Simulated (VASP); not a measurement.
# Li3LaBi2 (P-3m1) in VASP: a series of runs

The runs below take Li3LaBi2 through single point, with r2SCAN.

All numbers are computed with VASP 6.6.1; they aren't measurements. Logs are shortened: lines on timing, memory, paths and dates and some standing lists are left out, and cuts for length are marked.

### Step 1. The cell of the first run

It takes space group P-3m1 (No. 164, trigonal). Conventional cell: a = 4.732 Å, b = 4.732 Å, c = 7.605 Å, α = 90.00°, β = 90.00°, γ = 120.00°. Li (site symmetry 3m) has 4 Bi at 2.84 to 2.93 Å and 6 Li at 2.94 to 3.48 Å within 3.7 Å. Within 3.9 Å of Li (site symmetry -3m) lie 6 Li at 2.94 Å and 6 Bi at 3.30 Å and 2 La at 3.80 Å. La (site symmetry -3m) has 6 Bi at 3.36 Å and 8 Li at 3.80 to 3.86 Å within 4.4 Å. Within 3.7 Å of Bi (site symmetry 3m) lie 7 Li at 2.84 to 3.30 Å and 3 La at 3.36 Å.

### Step 2. Single point, r2SCAN

The input, POSCAR:

```
Li3LaBi2
1.0
    4.7323615487      0.0000000029      0.0000000000
   -2.3661807769      4.0983453197      0.0000000000
    0.0000000000      0.0000000000      7.6046134200
Li La Bi
3 1 2
Direct
    0.3333333333      0.6666666667      0.6416256000
    0.6666666667      0.3333333333      0.3583744000
    0.0000000000      0.0000000000      0.5000000000
    0.0000000000      0.0000000000      0.0000000000
    0.3333333333      0.6666666667      0.2563945200
    0.6666666667      0.3333333333      0.7436054800
```

The input, INCAR.step1:

```
SYSTEM = Li3LaBi2
PREC = Accurate
ENCUT = 520
ISMEAR = -1
SIGMA = 0.02
LREAL = .FALSE.
LASPH = .TRUE.
NELM = 60
NBANDS = 34
GGA = PE
ALGO = Normal
EDIFF = 1E-4
LWAVE = .TRUE.
LCHARG = .FALSE.
```

The input, INCAR.step2:

```
SYSTEM = Li3LaBi2
PREC = Accurate
ENCUT = 520
EDIFF = 1E-6
ISMEAR = -1
SIGMA = 0.02
LREAL = .FALSE.
LASPH = .TRUE.
NELM = 60
ALGO = Normal
ISIF = 2
LWAVE = .FALSE.
LCHARG = .FALSE.
METAGGA = R2SCAN
LMIXTAU = .TRUE.
NBANDS = 34
ISTART = 1
```

The input, KPOINTS:

```
Automatic mesh
0
G
  6 6 4
  0 0 0
```

Potentials or basis: VASP PAW PBE potentials, release 64 (Li_sv, La, Bi_d).

Started as:

```sh
$ cat potpaw_PBE.64/Li_sv/POTCAR potpaw_PBE.64/La/POTCAR potpaw_PBE.64/Bi_d/POTCAR > POTCAR
$ cp INCAR.step1 INCAR
$ mpirun -np 1 vasp_std > vasp.out
$ cp INCAR.step2 INCAR
$ mpirun -np 1 vasp_std > vasp.out
```

OUTCAR:

```text
SYSTEM = Li3LaBi2
   PREC = Accurate
   ENCUT = 520
   EDIFF = 1E-6
   ISMEAR = -1
   LREAL = .FALSE.
   LASPH = .TRUE.
   NELM = 60
   ISIF = 2
   METAGGA = R2SCAN
   ISTART = 1

 ion  position               nearest neighbor table
   1  0.333  0.667  0.642-   6 2.84   6 2.84   6 2.84   5 2.93
   2  0.667  0.333  0.358-   5 2.84   5 2.84   5 2.84   6 2.93
   3  0.000  0.000  0.500-
   4  0.000  0.000  0.000-   5 3.36   6 3.36   6 3.36   5 3.36   6 3.36   5 3.36
   5  0.333  0.667  0.256-   2 2.84   2 2.84   2 2.84   1 2.93   4 3.36   4 3.36   4 3.36
   6  0.667  0.333  0.744-   1 2.84   1 2.84   1 2.84   2 2.93   4 3.36   4 3.36   4 3.36

  LATTYP: Found a hexagonal cell.
 ALAT       =     4.7323615487
 C/A-ratio  =     1.6069383841

  Lattice vectors:

 A1 = (   4.7323615487,   0.0000000029,   0.0000000000)
 A2 = (  -2.3661807769,   4.0983453197,   0.0000000000)
 A3 = (   0.0000000000,   0.0000000000,   7.6046134200)

Analysis of symmetry for initial positions (statically):
=====================================================================
 Subroutine PRICEL returns:
 Original cell was already a primitive cell.

 Routine SETGRP: Setting up the symmetry group for a
 hexagonal supercell.

 Subroutine GETGRP returns: Found 12 space group operations
 (whereof 12 operations were pure point group operations)
 out of a pool of 24 trial point group operations.

The static configuration has the point symmetry D_3d.

Analysis of symmetry for dynamics (positions and initial velocities):
=====================================================================
 Subroutine PRICEL returns:
 Original cell was already a primitive cell.

 Routine SETGRP: Setting up the symmetry group for a
 hexagonal supercell.

 Subroutine GETGRP returns: Found 12 space group operations
 (whereof 12 operations were pure point group operations)
 out of a pool of 24 trial point group operations.

The dynamic configuration has the point symmetry D_3d.

 Subroutine INISYM returns: Found 12 space group operations
 (whereof 12 operations are pure point group operations),
 and found     1 'primitive' translations

----------------------------------------------------------------------------------------

                                     Primitive cell

  volume of cell :     147.4904

  direct lattice vectors                    reciprocal lattice vectors
     4.732361549  0.000000003  0.000000000     0.211310989  0.122000457  0.000000000
    -2.366180777  4.098345320  0.000000000    -0.000000000  0.244000913  0.000000000
[... 95 lines left out ...]
   NSW    =      0    number of steps for IOM
   IBRION =     -1    ionic relax: 0-MD 1-quasi-New 2-CG
   NFREE  =      0    steps in history (QN), initial steepest desc. (CG)
   ISIF   =      2    stress and relaxation
   ISYM   =      2    0-nonsym 1-usesym 2-fastsym
   POTIM  = 0.5000    time-step for ionic-motion
   TEBEG  =    0.0;   TEEND  =   0.0 temperature during run
   PSTRESS=    0.0 pullay stress
   NELECT =      50.0000    total number of electrons
   NUPDOWN=      -1.0000    fix difference up-down
   EMIN   =  10.00;   EMAX   =-10.00  energy-range for DOS
   EFERMI =   0.00;   METHOD = LEGACY
   ISMEAR =    -1;   SIGMA  =   0.02  broadening in eV -4-tet -1-fermi 0-gaus
   EFERMI_NEDOS =   21; number of points for ismear=-14 and -15
   IALGO  =     38    algorithm
   IMIX   =      4    mixing-type and parameters
     AMIX     =   0.40;   BMIX     =  1.00
     AMIX_MAG =   1.60;   BMIX_MAG =  1.00
  volume/ion in A,a.u.               =      24.58       165.89
  Fermi-wavevector in a.u.,A,eV,Ry     =   1.141503  2.157127 17.728780  1.303029
  Thomas-Fermi vector in A             =   2.278203
   LORBIT       =      0    0 simple, 1 ext, 2 COOP (PROOUT), +10 PAW based schemes
   METAGGA = R2SCAN    functional components
   LHFCALC =     F    Hartree Fock is set to
   AEXX    =    0.0000 exact exchange contribution
   IVDW    =     0    specifies the selected vdW correction
   LEPSILON=     F    determine dielectric tensor
   LRPA    =     F    only Hartree local field effects (RPA)
 non-spin polarized calculation
  energy-cutoff  :      520.00
  volume of cell :      147.49
 maximum number of plane-waves:      4012
 NGX is ok and might be reduce to    36
   NGX = 17   NGY = 17   NGZ = 29

 number of electron      50.0000015 magnetization

 Free energy of the ion-electron system (eV)
  ---------------------------------------------------
  ext. energy  EPLUGINS =         0.00000000
  ---------------------------------------------------
  free energy    TOTEN  =      -159.31278709 eV

  energy without entropy =     -159.31278667  energy(sigma->0) =     -159.31278688

 E-fermi :   5.7153     XC(G=0):  -9.6837

 val. band max:        5.5233076558   @ k =   0.0000   0.0000   0.0000
 cond. band min:       5.9292975762   @ k =   0.5000   0.0000   0.5000
 fundamental gap:      0.4059899204
 Fermi energy:         5.7153489316

 k-point     1 :       0.0000    0.0000    0.0000
  band No.  band energies     occupation
      1     -43.1624      2.00000
      2     -42.4323      2.00000
      3     -42.4302      2.00000
      4     -28.8272      2.00000
      5     -16.9044      2.00000
      6     -16.9044      2.00000
[... 877 lines left out ...]
     33       7.9107      0.00000
     34       7.9109      0.00000

------------------------ aborting loop because EDIFF is reached ----------------------------------------

  FORCE on cell =-STRESS in cart. coord.  units (eV):
  Direction    XX          YY          ZZ          XY          YZ          ZX
  --------------------------------------------------------------------------------------
  -------------------------------------------------------------------------------------
  Total       -0.1663648     -0.1663648     -0.1928189      0.0000000     -0.0000000     -0.0000000
  in kB       -1.8072090     -1.8072090     -2.0945779      0.0000000     -0.0000000     -0.0000000
  external PRESSURE =      -1.9029986 kB  Pullay stress =       0.0000000 kB

 VOLUME and BASIS-vectors are now :
 -----------------------------------------------------------------------------
  energy-cutoff  :      520.00
  volume of cell :      147.49
      direct lattice vectors                 reciprocal lattice vectors
     4.732361549  0.000000003  0.000000000     0.211310989  0.122000457  0.000000000
    -2.366180777  4.098345320  0.000000000    -0.000000000  0.244000913  0.000000000
     0.000000000  0.000000000  7.604613420     0.000000000  0.000000000  0.131499124

 POSITION                                       TOTAL-FORCE (eV/Angst)
 -----------------------------------------------------------------------------------
     -0.00000      2.73223      4.87931        -0.000000      0.000000      0.017720
      2.36618      1.36612      2.72530         0.000000     -0.000000     -0.017720
      0.00000      0.00000      3.80231        -0.000000     -0.000000     -0.000000
      0.00000      0.00000      0.00000        -0.000000     -0.000000     -0.000000
     -0.00000      2.73223      1.94978         0.000000      0.000000      0.006326
      2.36618      1.36612      5.65483        -0.000000     -0.000000     -0.006326
 -----------------------------------------------------------------------------------
    total drift:                                0.000000      0.000000      0.000000

  FREE ENERGIE OF THE ION-ELECTRON SYSTEM (eV)
  ---------------------------------------------------
  free  energy   TOTEN  =      -159.3127870908 eV

  energy  without entropy=     -159.3127866703  energy(sigma->0) =     -159.31278688
```

It took 4.1 min on 1 thread of Intel Xeon 6975P-C (Granite Rapids), shared host; peak memory 0.37 GiB.

What came out:

```
Free energy            : -159.3128 eV
Largest force          : 0.018 eV/Å
Band gap on the k mesh : 0.41 eV (least direct gap 1.01 eV)
```

Forces in eV/Å, atoms in the order of the input:
```
Li   0.000  0.000  0.018
Li   0.000  0.000 -0.018
Li   0.000  0.000  0.000
La   0.000  0.000  0.000
Bi   0.000  0.000  0.006
Bi   0.000  0.000 -0.006
```

Caveat: the cutoff is under 1.25 times the usual one of these potentials, so pressure, stress and relaxed cells hold a basis-set (Pulay) error; the PAW data sets were made with another functional, which shifts forces and pressure a little; spin-orbit coupling is left out, which moves the levels of the heavy elements. A k mesh can miss the band edges.

### Step 3. Single point, r2SCAN

This run uses another cell than the first one, of 25.07 Å³/atom.

The input, POSCAR:

```
Li3LaBi2
1.0
    4.7637026063     -0.0000000029      0.0000000000
   -2.3818513007      4.1254874746      0.0000000000
    0.0000000000      0.0000000000      7.6549765700
Li La Bi
3 1 2
Direct
    0.3333333333      0.6666666667      0.6417511709
    0.6666666667      0.3333333333      0.3582488291
    0.0000000000      0.0000000000      0.5000000000
    0.0000000000      0.0000000000      0.0000000000
    0.3333333333      0.6666666667      0.2554834218
    0.6666666667      0.3333333333      0.7445165782
```

Changes to INCAR.step1 since step 2:

```diff
@@ -7,3 +7,3 @@
 LASPH = .TRUE.
-NELM = 60
+NELM = 100
 NBANDS = 34
```

Changes to INCAR.step2 since step 2:

```diff
@@ -3,3 +3,3 @@
 ENCUT = 520
-EDIFF = 1E-6
+EDIFF = 1E-7
 ISMEAR = -1
@@ -8,3 +8,3 @@
 LASPH = .TRUE.
-NELM = 60
+NELM = 100
 ALGO = Normal
```

KPOINTS is that of step 2.

Potentials or basis: VASP PAW PBE potentials, release 64 (Li_sv, La, Bi_d).

Started as:

```sh
$ cat potpaw_PBE.64/Li_sv/POTCAR potpaw_PBE.64/La/POTCAR potpaw_PBE.64/Bi_d/POTCAR > POTCAR
$ cp INCAR.step1 INCAR
$ mpirun -np 1 vasp_std > vasp.out
$ cp INCAR.step2 INCAR
$ mpirun -np 1 vasp_std > vasp.out
```

Run time: 4.2 min. Hardware: 1 thread of Intel Xeon 6975P-C (Granite Rapids), shared host; peak memory 0.37 GiB.

The run converged. Its results:

* Free energy: -159.3040 eV
* Largest force: 0.007 eV/Å
* Band gap on the k mesh: 0.44 eV (least direct gap 1.04 eV)

Forces on the atoms (eV/Å):
```
Li   0.000  0.000  0.002
Li   0.000  0.000 -0.002
Li   0.000  0.000  0.000
La   0.000  0.000  0.000
Bi   0.000  0.000  0.007
Bi   0.000  0.000 -0.007
```

Levels at points of the mesh, in eV from the valence-band top:
| k point | band 22 | band 23 | band 24 | band 25 | band 26 | band 27 | band 28 | band 29 |
| --- | --- | --- | --- | --- | --- | --- | --- | --- |
| (0.00, 0.00, 0.00) | -1.52 | -0.12 | -0.12 | 0.00 | 1.48 | 1.67 | 1.67 | 1.77 |
| (0.50, 0.00, 0.00) | -2.00 | -1.89 | -1.68 | -1.52 | 0.74 | 1.76 | 1.88 | 1.92 |
| (0.00, 0.00, 0.50) | -1.33 | -1.33 | -0.51 | -0.51 | 1.47 | 1.47 | 1.54 | 1.70 |
| (0.50, 0.00, 0.50) | -2.17 | -2.09 | -0.77 | -0.60 | 0.44 | 1.53 | 1.90 | 1.95 |

Caveat: the cutoff is under 1.25 times the usual one of these potentials, so pressure, stress and relaxed cells hold a basis-set (Pulay) error; the PAW data sets were made with another functional, which shifts forces and pressure a little; spin-orbit coupling is left out, which moves the levels of the heavy elements. A k mesh can miss the band edges.

### Step 4. Single point, r2SCAN

This run uses another cell than the first one, of 25.56 Å³/atom.

The input, POSCAR:

```
Li3LaBi2
1.0
    4.7946366064     -0.0000000029      0.0000000000
   -2.3973183007      4.1522771045      0.0000000000
    0.0000000000      0.0000000000      7.7046856000
Li La Bi
3 1 2
Direct
    0.3333333333      0.6666666667      0.6418890886
    0.6666666667      0.3333333333      0.3581109114
    0.0000000000      0.0000000000      0.5000000000
    0.0000000000      0.0000000000      0.0000000000
    0.3333333333      0.6666666667      0.2546378869
    0.6666666667      0.3333333333      0.7453621131
```

The input, INCAR.step1:

```
SYSTEM = Li3LaBi2
PREC     = Accurate       ! precision mode
ENCUT    = 520            ! plane-wave cutoff, eV
ISMEAR   = -1             ! smearing method
SIGMA    = 0.02           ! smearing width, eV
LREAL    = .FALSE.        ! projectors in reciprocal space
LASPH    = .TRUE.         ! aspherical terms in the spheres
NELM     = 60             ! most SCF steps
NBANDS   = 34             ! bands
GGA      = PE             ! functional
ALGO     = Normal         ! electronic algorithm
EDIFF    = 1E-4           ! SCF threshold, eV
LWAVE    = .TRUE.         ! write WAVECAR
LCHARG   = .FALSE.        ! write CHGCAR
```

The input, INCAR.step2:

```
SYSTEM = Li3LaBi2
PREC     = Accurate       ! precision mode
ENCUT    = 520            ! plane-wave cutoff, eV
EDIFF    = 1E-6           ! SCF threshold, eV
ISMEAR   = -1             ! smearing method
SIGMA    = 0.02           ! smearing width, eV
LREAL    = .FALSE.        ! projectors in reciprocal space
LASPH    = .TRUE.         ! aspherical terms in the spheres
NELM     = 60             ! most SCF steps
ALGO     = Normal         ! electronic algorithm
ISIF     = 2              ! what is computed and relaxed
LWAVE    = .FALSE.        ! write WAVECAR
LCHARG   = .FALSE.        ! write CHGCAR
METAGGA  = R2SCAN         ! meta-GGA
LMIXTAU  = .TRUE.       
NBANDS   = 34             ! bands
ISTART   = 1
```

KPOINTS is that of step 3.

Started as:

```sh
$ cat potpaw_PBE.64/Li_sv/POTCAR potpaw_PBE.64/La/POTCAR potpaw_PBE.64/Bi_d/POTCAR > POTCAR
$ cp INCAR.step1 INCAR
$ mpirun -np 1 vasp_std > vasp.out
$ cp INCAR.step2 INCAR
$ mpirun -np 1 vasp_std > vasp.out
```

It took 5.2 min on 1 thread of Intel Xeon 6975P-C (Granite Rapids), shared host; peak memory 0.37 GiB.

Results (log left out):

* Free energy: -159.2813 eV
* Largest force: 0.034 eV/Å
* Band gap on the k mesh: 0.47 eV (least direct gap 1.06 eV)

Forces in eV/Å, atoms in the order of the input:
```
Li   0.000  0.000 -0.034
Li   0.000  0.000  0.034
Li   0.000  0.000  0.000
La   0.000  0.000  0.000
Bi   0.000  0.000  0.006
Bi   0.000  0.000 -0.006
```

Levels at points of the mesh, in eV from the valence-band top:
```tsv
k point	band 21	band 22	band 23	band 24	band 25	band 26	band 27	band 28	band 29	band 30
(0.00, 0.00, 0.00)	-1.49	-1.49	-0.12	-0.12	0.00	1.49	1.67	1.67	1.74	1.87
(0.50, 0.00, 0.00)	-2.43	-1.97	-1.84	-1.64	-1.49	0.76	1.74	1.85	1.88	1.93
(0.00, 0.00, 0.50)	-2.20	-1.31	-1.31	-0.49	-0.49	1.47	1.47	1.51	1.68	1.91
(0.50, 0.00, 0.50)	-3.08	-2.12	-2.04	-0.76	-0.59	0.47	1.52	1.86	1.91	1.93
```

Caveat: the cutoff is under 1.25 times the usual one of these potentials, so pressure, stress and relaxed cells hold a basis-set (Pulay) error; the PAW data sets were made with another functional, which shifts forces and pressure a little; spin-orbit coupling is left out, which moves the levels of the heavy elements.

[end of part 1 of 2]
